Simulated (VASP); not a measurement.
# YIn (P4/mmm) in VASP: further runs

The runs below take YIn through single point, with PBEsol.

All numbers are computed with VASP 6.6.1; they aren't measurements. Logs are shortened: lines on timing, memory, paths and dates and some standing lists are left out, and cuts for length are marked.

## 1. The structure

The structure is tetragonal, space group P4/mmm (No. 123). The conventional cell has a = 3.554 Å, b = 3.554 Å, c = 4.209 Å, α = 90.00°, β = 90.00°, γ = 90.00°. Around Y (site symmetry 4/mmm) lie 8 In at 3.28 Å and 4 Y at 3.55 Å. In (site symmetry 4/mmm) is surrounded by 8 Y at 3.28 Å and 4 In at 3.55 Å.

The cell comes from a database or a generator and needn't be the stable form of this composition.

## 2. Single point, PBEsol

INCAR

```
SYSTEM = YIn
  PREC = Accurate
  ENCUT = 520
  EDIFF = 1E-7
  ISMEAR = -1
  SIGMA = 0.1
  LREAL = .FALSE.
  LASPH = .TRUE.
  NELM = 100
  ALGO = Normal
  ISIF = 2
  LWAVE = .FALSE.
  LCHARG = .FALSE.
  GGA = PS
  NBANDS = 19
```

KPOINTS

```
regular mesh
0
G
  8 8 7
  0 0 0
```

POSCAR

```
YIn
1.0
    3.5542039735      0.0000000000      0.0000000000
    0.0000000000      3.5542039735      0.0000000000
    0.0000000000      0.0000000000      4.2088978499
Y In
1 1
Direct
    0.0000000000      0.0000000000      0.0000000000
    0.5000000000      0.5000000000      0.5000000000
```

Potentials or basis: VASP PAW PBE potentials, release 64 (Y_sv, In_d).

On the command line:

```sh
$ cat potpaw_PBE.64/Y_sv/POTCAR potpaw_PBE.64/In_d/POTCAR > POTCAR
$ mpirun -np 1 vasp_std > vasp.out
```

OUTCAR:

```text
SYSTEM = YIn
   PREC = Accurate
   ENCUT = 520
   EDIFF = 1E-7
   ISMEAR = -1
   LREAL = .FALSE.
   LASPH = .TRUE.
   NELM = 100
   ISIF = 2
   GGA = PS

 ion  position               nearest neighbor table
   1  0.000  0.000  0.000-   2 3.28   2 3.28   2 3.28   2 3.28   2 3.28   2 3.28   2 3.28   2 3.28

   2  0.500  0.500  0.500-   1 3.28   1 3.28   1 3.28   1 3.28   1 3.28   1 3.28   1 3.28   1 3.28

  LATTYP: Found a simple tetragonal cell.
 ALAT       =     3.5542039735
 C/A-ratio  =     1.1842026742

  Lattice vectors:

 A1 = (   3.5542039735,   0.0000000000,   0.0000000000)
 A2 = (   0.0000000000,   3.5542039735,   0.0000000000)
 A3 = (   0.0000000000,   0.0000000000,   4.2088978499)

Analysis of symmetry for initial positions (statically):
=====================================================================
 Subroutine PRICEL returns:
 Original cell was already a primitive cell.

 Routine SETGRP: Setting up the symmetry group for a
 simple tetragonal supercell.

 Subroutine GETGRP returns: Found 16 space group operations
 (whereof 16 operations were pure point group operations)
 out of a pool of 16 trial point group operations.

The static configuration has the point symmetry D_4h.

Analysis of symmetry for dynamics (positions and initial velocities):
=====================================================================
 Subroutine PRICEL returns:
 Original cell was already a primitive cell.

 Routine SETGRP: Setting up the symmetry group for a
 simple tetragonal supercell.

 Subroutine GETGRP returns: Found 16 space group operations
 (whereof 16 operations were pure point group operations)
 out of a pool of 16 trial point group operations.

The dynamic configuration has the point symmetry D_4h.

 Subroutine INISYM returns: Found 16 space group operations
 (whereof 16 operations are pure point group operations),
 and found     1 'primitive' translations

----------------------------------------------------------------------------------------

                                     Primitive cell

  volume of cell :      53.1683

  direct lattice vectors                    reciprocal lattice vectors
     3.554203973  0.000000000  0.000000000     0.281356953  0.000000000  0.000000000
     0.000000000  3.554203973  0.000000000     0.000000000  0.281356953  0.000000000
     0.000000000  0.000000000  4.208897850     0.000000000  0.000000000  0.237591891

  length of vectors
     3.554203973  3.554203973  4.208897850     0.281356953  0.281356953  0.237591891

  position of ions in fractional coordinates (direct lattice)
     0.000000000  0.000000000  0.000000000
     0.500000000  0.500000000  0.500000000

  ion indices of the primitive-cell ions
   primitive index   ion index
                 1           1
                 2           2

----------------------------------------------------------------------------------------

 KPOINTS: regular mesh

Automatic generation of k-mesh.
 Grid dimensions read from file:
 generate k-points for:    8    8    7

 Generating k-lattice:

  Cartesian coordinates                     Fractional coordinates (reciprocal lattice)
     0.035169619  0.000000000  0.000000000     0.125000000  0.000000000  0.000000000
     0.000000000  0.035169619  0.000000000     0.000000000  0.125000000  0.000000000
     0.000000000  0.000000000  0.033941699     0.000000000  0.000000000  0.142857143

  Length of vectors
     0.035169619  0.035169619  0.033941699

  Shift w.r.t. Gamma in fractional coordinates (k-lattice)
     0.000000000  0.000000000  0.000000000

 Subroutine IBZKPT returns following result:
 ===========================================

 Found     60 irreducible k-points:

 Following reciprocal coordinates:
            Coordinates               Weight
  0.000000  0.000000  0.000000      1.000000
  0.125000  0.000000  0.000000      4.000000
  0.250000  0.000000  0.000000      4.000000
  0.375000  0.000000  0.000000      4.000000
  0.500000  0.000000  0.000000      2.000000
  0.125000  0.125000  0.000000      4.000000
[... 16 lines left out ...]
  0.375000  0.125000  0.142857     16.000000
  0.500000  0.125000  0.142857      8.000000
 [... further k-points ...]
   k-points           NKPTS =     60   k-points in BZ     NKDIM =     60   number of bands    NBANDS=     19
   number of dos      NEDOS =    301   number of ions     NIONS =      2
   total plane-waves  NPLWV =  25088
   dimension x,y,z NGX =    28 NGY =   28 NGZ =   32
   dimension x,y,z NGXF=    56 NGYF=   56 NGZF=   64
   ions per type =               1   1
   NGX,Y,Z   is equivalent  to a cutoff of  13.10, 13.10, 12.64 a.u.
   NGXF,Y,Z  is equivalent  to a cutoff of  26.19, 26.19, 25.28 a.u.
 SYSTEM =  YIn
   PREC   = accura    normal or accurate (medium, high low for compatibility)
   ISTART =      0    job   : 0-new  1-cont  2-samecut
   ICHARG =      2    charge: 1-file 2-atom 10-const
   ISPIN  =      1    spin polarized calculation?
   LNONCOLLINEAR =      F non collinear calculations
   LSORBIT =      F    spin-orbit coupling
   LASPH  =      T    aspherical Exc in radial PAW
   ENCUT  =  520.0 eV  38.22 Ry    6.18 a.u.   6.61  6.61  7.83*2*pi/ulx,y,z
   NELM   =    100;   NELMIN=  2; NELMDL= -5     # of ELM steps
   EDIFF  = 0.1E-06   stopping-criterion for ELM
   LREAL  =      F    real-space projection
   EDIFFG = 0.1E-05   stopping-criterion for IOM
   NSW    =      0    number of steps for IOM
   IBRION =     -1    ionic relax: 0-MD 1-quasi-New 2-CG
   NFREE  =      0    steps in history (QN), initial steepest desc. (CG)
   ISIF   =      2    stress and relaxation
   ISYM   =      2    0-nonsym 1-usesym 2-fastsym
   POTIM  = 0.5000    time-step for ionic-motion
   TEBEG  =    0.0;   TEEND  =   0.0 temperature during run
   PSTRESS=    0.0 pullay stress
   NELECT =      24.0000    total number of electrons
   NUPDOWN=      -1.0000    fix difference up-down
   EMIN   =  10.00;   EMAX   =-10.00  energy-range for DOS
   EFERMI =   0.00;   METHOD = LEGACY
   ISMEAR =    -1;   SIGMA  =   0.10  broadening in eV -4-tet -1-fermi 0-gaus
   EFERMI_NEDOS =   21; number of points for ismear=-14 and -15
   IALGO  =     38    algorithm
   IMIX   =      4    mixing-type and parameters
     AMIX     =   0.40;   BMIX     =  1.00
     AMIX_MAG =   1.60;   BMIX_MAG =  1.00
  volume/ion in A,a.u.               =      26.58       179.40
  Fermi-wavevector in a.u.,A,eV,Ry     =   1.255820  2.373157 21.457544  1.577085
  Thomas-Fermi vector in A             =   2.389559
   LORBIT       =      0    0 simple, 1 ext, 2 COOP (PROOUT), +10 PAW based schemes
   GGA     = PS    functional components
   LHFCALC =     F    Hartree Fock is set to
   AEXX    =    0.0000 exact exchange contribution
   IVDW    =     0    specifies the selected vdW correction
   LEPSILON=     F    determine dielectric tensor
   LRPA    =     F    only Hartree local field effects (RPA)
 non-spin polarized calculation
  energy-cutoff  :      520.00
  volume of cell :       53.17
 maximum number of plane-waves:      1448
 NGX is ok and might be reduce to    28
   NGX = 13   NGY = 13   NGZ = 15

 number of electron      24.0000002 magnetization

 Free energy of the ion-electron system (eV)
  ---------------------------------------------------
  ext. energy  EPLUGINS =         0.00000000
  ---------------------------------------------------
  free energy    TOTEN  =       -10.92346636 eV

  energy without entropy =      -10.87919504  energy(sigma->0) =      -10.90133070

 E-fermi :   5.7320     XC(G=0): -10.3776

 val. band max:        5.7254449627   @ k =   0.5000   0.1250   0.4286
 cond. band min:       5.7902367100   @ k =   0.1250   0.0000   0.4286
 fundamental gap:      0.0647917473
 Fermi energy:         5.7319968789

 k-point     1 :       0.0000    0.0000    0.0000
  band No.  band energies     occupation
      1     -37.0736      2.00000
      2     -17.1039      2.00000
      3     -16.9300      2.00000
      4     -16.9300      2.00000
      5      -8.5443      2.00000
      6      -8.4595      2.00000
[... 11 lines left out ...]
     18       9.9385      0.00000
     19      12.1841      0.00000

 k-point     2 :       0.1250    0.0000    0.0000
  band No.  band energies     occupation
      1     -37.0699      2.00000
      2     -17.0990      2.00000
      3     -16.9833      2.00000
      4     -16.9258      2.00000
      5      -8.5246      2.00000
      6      -8.4468      2.00000
[... 11 lines left out ...]
     18      11.0145      0.00000
     19      12.8951      0.00000

 k-point     3 :       0.2500    0.0000    0.0000
  band No.  band energies     occupation
      1     -37.0610      2.00000
      2     -17.1092      2.00000
      3     -17.0874      2.00000
      4     -16.9156      2.00000
      5      -8.4942      2.00000
      6      -8.4135      2.00000
[... 11 lines left out ...]
     18      12.2076      0.00000
     19      13.0965      0.00000

 k-point     4 :       0.3750    0.0000    0.0000
  band No.  band energies     occupation
      1     -37.0521      2.00000
      2     -17.2318      2.00000
      3     -17.0757      2.00000
      4     -16.9054      2.00000
      5      -8.4787      2.00000
      6      -8.4305      2.00000
[... 11 lines left out ...]
     18      12.3009      0.00000
     19      13.5759      0.00000

 k-point     5 :       0.5000    0.0000    0.0000
  band No.  band energies     occupation
      1     -37.0484      2.00000
      2     -17.2816      2.00000
      3     -17.0709      2.00000
      4     -16.9011      2.00000
      5      -8.4739      2.00000
      6      -8.4376      2.00000
[... 11 lines left out ...]
     18      12.8609      0.00000
     19      14.2024      0.00000
[... 334 lines left out ...]
      2     -17.1089      2.00000
      3     -16.9808      2.00000
      4     -16.9744      2.00000
      5      -8.5001      2.00000
      6      -8.4284      2.00000
[... 11 lines left out ...]
     18      10.6415      0.00000
     19      14.4616      0.00000

 k-point    22 :       0.2500    0.1250    0.1429
  band No.  band energies     occupation
      1     -37.0569      2.00000
      2     -17.1027      2.00000
      3     -17.0944      2.00000
      4     -16.9656      2.00000
      5      -8.4626      2.00000
      6      -8.4199      2.00000
[... 11 lines left out ...]
     18      11.5037      0.00000
     19      14.2402      0.00000

 k-point    23 :       0.3750    0.1250    0.1429
  band No.  band energies     occupation
      1     -37.0480      2.00000
      2     -17.2219      2.00000
      3     -17.0822      2.00000
      4     -16.9539      2.00000
      5      -8.4471      2.00000
      6      -8.4435      2.00000
[... 11 lines left out ...]
     18      12.5117      0.00000
     19      13.3097      0.00000

 k-point    24 :       0.5000    0.1250    0.1429
  band No.  band energies     occupation
      1     -37.0444      2.00000
      2     -17.2709      2.00000
      3     -17.0767      2.00000
      4     -16.9490      2.00000
      5      -8.4536      2.00000
      6      -8.4429      2.00000
[... 11 lines left out ...]
     18      12.5751      0.00000
     19      12.6974      0.00000

 [... further k-points ...]
[... 5 lines left out ...]
  --------------------------------------------------------------------------------------
  -------------------------------------------------------------------------------------
  Total       -0.8379749     -0.8379749     -0.8792139      0.0000000      0.0000000      0.0000000
  in kB      -25.2515784    -25.2515784    -26.4942756      0.0000000      0.0000000      0.0000000
  external PRESSURE =     -25.6658108 kB  Pullay stress =       0.0000000 kB

 VOLUME and BASIS-vectors are now :
 -----------------------------------------------------------------------------
  energy-cutoff  :      520.00
  volume of cell :       53.17
      direct lattice vectors                 reciprocal lattice vectors
     3.554203973  0.000000000  0.000000000     0.281356953  0.000000000  0.000000000
     0.000000000  3.554203973  0.000000000     0.000000000  0.281356953  0.000000000
     0.000000000  0.000000000  4.208897850     0.000000000  0.000000000  0.237591891

 POSITION                                       TOTAL-FORCE (eV/Angst)
 -----------------------------------------------------------------------------------
      0.00000      0.00000      0.00000         0.000000      0.000000      0.000000
      1.77710      1.77710      2.10445         0.000000      0.000000      0.000000
 -----------------------------------------------------------------------------------
    total drift:                                0.000000      0.000000      0.000000

  FREE ENERGIE OF THE ION-ELECTRON SYSTEM (eV)
  ---------------------------------------------------
  free  energy   TOTEN  =       -10.9234663574 eV

  energy  without entropy=      -10.8791950391  energy(sigma->0) =      -10.90133070
```

Wall time 45 s (1 thread of Intel Xeon Platinum 8488C (Sapphire Rapids), shared host); peak memory 0.22 GiB.

What came out:

- Free energy: -10.9235 eV
- Pressure: -2.6 GPa
- Band gap on the k mesh: none (metal or under the smearing width)

Stress tensor (GPa, compression positive):
```
-2.53  0.00  0.00
 0.00 -2.53  0.00
 0.00  0.00 -2.65
```

Levels at points of the mesh, in eV from the Fermi level:
```
           k point  band 9  band 10  band 11  band 12  band 13  band 14  band 15  band 16
(0.00, 0.00, 0.00)  -14.09    -7.97    -0.52    -0.22     1.21     3.39     3.39     4.18
(0.50, 0.00, 0.00)  -14.04    -5.23    -3.88    -0.54     0.26     1.56     3.54     5.50
(0.50, 0.50, 0.00)  -13.97    -4.40    -1.01    -1.01     0.24     1.46     1.46     3.75
```

Caveat: the PAW data sets were made with another functional, which shifts forces and pressure a little.

(Continued in part 2 of 2.)
